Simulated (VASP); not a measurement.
# Hg4Pt (Im-3m) in VASP: further runs, part 2 of 2

VASP 6.6.1. The steps go on from the part before.

## Step 4: Single point, r2SCAN

This run uses another cell than the first one, of 26.30 Å³/atom.

Contents of POSCAR:

```
Hg4Pt
1.0
   -3.2035889200      3.2035889200      3.2035889200
    3.2035889200     -3.2035889200      3.2035889200
    3.2035889200      3.2035889200     -3.2035889200
Hg Pt
4 1
Direct
    0.5000000000      0.5000000000      0.5000000000
    0.5000000000      0.0000000000      0.0000000000
    0.0000000000      0.0000000000      0.5000000000
    0.0000000000      0.5000000000      0.0000000000
    0.0000000000      0.0000000000      0.0000000000
```

Contents of INCAR.step1:

```
ALGO     = Normal         # electronic algorithm
EDIFF    = 1E-4           # SCF threshold, eV
ENCUT    = 520            # plane-wave cutoff, eV
GGA      = PE             # functional
ISMEAR   = -1             # smearing method
LASPH    = True           # aspherical terms in the spheres
LCHARG   = False          # write CHGCAR
LREAL    = False          # projectors in reciprocal space
LWAVE    = True           # write WAVECAR
NBANDS   = 37             # bands
NELM     = 60             # most SCF steps
PREC     = Accurate       # precision mode
SIGMA    = 0.1            # smearing width, eV
```

Contents of INCAR.step2:

```
ALGO     = Normal         # electronic algorithm
EDIFF    = 1E-6           # SCF threshold, eV
ENCUT    = 520            # plane-wave cutoff, eV
ISIF     = 2              # what is computed and relaxed
ISMEAR   = -1             # smearing method
ISTART   = 1            
LASPH    = True           # aspherical terms in the spheres
LCHARG   = False          # write CHGCAR
LMIXTAU  = True         
LREAL    = False          # projectors in reciprocal space
LWAVE    = False          # write WAVECAR
METAGGA  = R2SCAN         # meta-GGA
NBANDS   = 37             # bands
NELM     = 60             # most SCF steps
PREC     = Accurate       # precision mode
SIGMA    = 0.1            # smearing width, eV
```

Contents of KPOINTS:

```
k-points
0
Gamma
  8 8 8
```

Potentials or basis: VASP PAW PBE potentials, release 64 (Hg, Pt).

Launch:

```sh
> cat potpaw_PBE.64/Hg/POTCAR potpaw_PBE.64/Pt/POTCAR > POTCAR
> cp INCAR.step1 INCAR
> mpirun -np 1 vasp_std > vasp.out
> cp INCAR.step2 INCAR
> mpirun -np 1 vasp_std > vasp.out
```

OUTCAR:

```text
EDIFF = 1E-6
   ENCUT = 520
   ISIF = 2
   ISMEAR = -1
   ISTART = 1
   LASPH = True
   LREAL = False
   METAGGA = R2SCAN
   NELM = 60
   PREC = Accurate

 ion  position               nearest neighbor table
   1  0.500  0.500  0.500-   5 2.77   5 2.77   4 3.20   2 3.20   2 3.20   4 3.20   3 3.20   3 3.20

   2  0.500  0.000  0.000-   5 2.77   5 2.77   4 3.20   1 3.20   1 3.20   3 3.20   3 3.20   4 3.20

   3  0.000  0.000  0.500-   5 2.77   5 2.77   4 3.20   1 3.20   2 3.20   4 3.20   2 3.20   1 3.20

   4  0.000  0.500  0.000-   5 2.77   5 2.77   3 3.20   1 3.20   2 3.20   3 3.20   1 3.20   2 3.20

   5  0.000  0.000  0.000-   1 2.77   2 2.77   3 2.77   4 2.77   3 2.77   4 2.77   2 2.77   1 2.77

  LATTYP: Found a body centered cubic cell.
 ALAT       =     6.4071778400

  Lattice vectors:

 A1 = (  -3.2035889200,   3.2035889200,   3.2035889200)
 A2 = (   3.2035889200,  -3.2035889200,   3.2035889200)
 A3 = (   3.2035889200,   3.2035889200,  -3.2035889200)

Analysis of symmetry for initial positions (statically):
=====================================================================
 Subroutine PRICEL returns:
 Original cell was already a primitive cell.

 Routine SETGRP: Setting up the symmetry group for a
 body centered cubic supercell.

 Subroutine GETGRP returns: Found 48 space group operations
 (whereof 48 operations were pure point group operations)
 out of a pool of 48 trial point group operations.

The static configuration has the point symmetry O_h .

Analysis of symmetry for dynamics (positions and initial velocities):
=====================================================================
 Subroutine PRICEL returns:
 Original cell was already a primitive cell.

[... 129 lines left out ...]
   EFERMI_NEDOS =   21; number of points for ismear=-14 and -15
   IALGO  =     38    algorithm
   IMIX   =      4    mixing-type and parameters
     AMIX     =   0.40;   BMIX     =  1.00
     AMIX_MAG =   1.60;   BMIX_MAG =  1.00
  volume/ion in A,a.u.               =      26.30       177.50
  Fermi-wavevector in a.u.,A,eV,Ry     =   1.246122  2.354830 21.127414  1.552821
  Thomas-Fermi vector in A             =   2.380314
   LORBIT       =      0    0 simple, 1 ext, 2 COOP (PROOUT), +10 PAW based schemes
   METAGGA = R2SCAN    functional components
   LHFCALC =     F    Hartree Fock is set to
   AEXX    =    0.0000 exact exchange contribution
   IVDW    =     0    specifies the selected vdW correction
   LEPSILON=     F    determine dielectric tensor
   LRPA    =     F    only Hartree local field effects (RPA)
 non-spin polarized calculation
  energy-cutoff  :      520.00
  volume of cell :      131.51
 maximum number of plane-waves:      3564
 NGX is ok and might be reduce to    42
   NGX = 21   NGY = 21   NGZ = 21

 number of electron      57.9999997 magnetization

 Free energy of the ion-electron system (eV)
  ---------------------------------------------------
  ext. energy  EPLUGINS =         0.00000000
  ---------------------------------------------------
  free energy    TOTEN  =      -249.53779351 eV

  energy without entropy =     -249.50891528  energy(sigma->0) =     -249.52335440

 E-fermi :   2.7189     XC(G=0): -10.7205

 val. band max:        2.7014033022   @ k =   0.5000   0.5000   0.3750
 cond. band min:       2.7235410903   @ k =   0.0000   0.0000   0.0000
 fundamental gap:      0.0221377882
 Fermi energy:         2.7189302907

 k-point     1 :       0.0000    0.0000    0.0000
  band No.  band energies     occupation
      1      -6.7379      2.00000
      2      -5.7414      2.00000
      3      -5.7414      2.00000
      4      -5.5964      2.00000
      5      -5.5964      2.00000
      6      -5.5964      2.00000
[... 949 lines left out ...]
     36      10.2130      0.00000
     37      10.4943      0.00000

 [... further k-points ...]

------------------------ aborting loop because EDIFF is reached ----------------------------------------

  FORCE on cell =-STRESS in cart. coord.  units (eV):
  Direction    XX          YY          ZZ          XY          YZ          ZX
  --------------------------------------------------------------------------------------
  -------------------------------------------------------------------------------------
  Total       -2.5789662     -2.5789662     -2.5789662      0.0000000      0.0000000      0.0000000
  in kB      -31.4185325    -31.4185325    -31.4185325      0.0000000      0.0000000      0.0000000
  external PRESSURE =     -31.4185325 kB  Pullay stress =       0.0000000 kB

 VOLUME and BASIS-vectors are now :
 -----------------------------------------------------------------------------
  energy-cutoff  :      520.00
  volume of cell :      131.51
      direct lattice vectors                 reciprocal lattice vectors
    -3.203588920  3.203588920  3.203588920     0.000000000  0.156074956  0.156074956
     3.203588920 -3.203588920  3.203588920     0.156074956  0.000000000  0.156074956
     3.203588920  3.203588920 -3.203588920     0.156074956  0.156074956  0.000000000

 POSITION                                       TOTAL-FORCE (eV/Angst)
 -----------------------------------------------------------------------------------
      1.60179      1.60179      1.60179         0.000000      0.000000     -0.000000
     -1.60179      1.60179      1.60179         0.000000      0.000000     -0.000000
      1.60179      1.60179     -1.60179        -0.000000      0.000000      0.000000
      1.60179     -1.60179      1.60179        -0.000000     -0.000000     -0.000000
      0.00000      0.00000      0.00000        -0.000000     -0.000000      0.000000
 -----------------------------------------------------------------------------------
    total drift:                               -0.000000     -0.000000      0.000000

  FREE ENERGIE OF THE ION-ELECTRON SYSTEM (eV)
  ---------------------------------------------------
  free  energy   TOTEN  =      -249.5377935081 eV

  energy  without entropy=     -249.5089152834  energy(sigma->0) =     -249.52335440
```

OUTCAR.step1:

```text
EDIFF = 1E-4
   ENCUT = 520
   GGA = PE
   ISMEAR = -1
   LASPH = True
   LREAL = False
[... 1195 lines left out ...]
      1.60179      1.60179     -1.60179        -0.000000     -0.000000      0.000000
      1.60179     -1.60179      1.60179         0.000000      0.000000      0.000000
      0.00000      0.00000      0.00000        -0.000000      0.000000     -0.000000
 -----------------------------------------------------------------------------------
    total drift:                               -0.000000     -0.000000      0.000000

  FREE ENERGIE OF THE ION-ELECTRON SYSTEM (eV)
  ---------------------------------------------------
  free  energy   TOTEN  =        -7.3244454730 eV

  energy  without entropy=       -7.2943667915  energy(sigma->0) =       -7.30940613
```

It took 3.9 min on 1 thread of Intel Xeon 6975P-C (Granite Rapids), shared host; peak memory 0.35 GiB.

Results:

* Free energy: -249.5378 eV
* Pressure: -3.1 GPa
* Band gap on the k mesh: zero (bands 29 and 30 overlap by 0.61 eV)

Caveat: the cell stands under tension; the PAW data sets were made with another functional, which shifts forces and pressure a little; spin-orbit coupling is left out, which moves the levels of the heavy elements.

## Step 5: Overview

| cell | gap on the mesh (eV) | pressure (GPa) |
| --- | --- | --- |
| a = 5.478 Å, angles 109.5°, 5 atoms | none | -0.8 |
| a = 5.514 Å, angles 109.5°, 5 atoms | none | -2.0 |
| a = 5.549 Å, angles 109.5°, 5 atoms | none | -3.1 |

Alike in all rows: task single point; level r2SCAN; potentials or basis VASP PAW PBE potentials, release 64 (Hg, Pt); no spin polarisation; k mesh 8 × 8 × 8; cutoff (eV) 520; smearing fermi-dirac 0.1 eV.

Caveats: the PAW data sets were made with another functional, which shifts forces and pressure a little; spin-orbit coupling is left out, which moves the levels of the heavy elements; the cell stands under tension (at least some runs).

Absolute energies hang on the potentials; compare differences alone.

The gap in the log of VASP goes by the Fermi energy; the results here count the filled bands.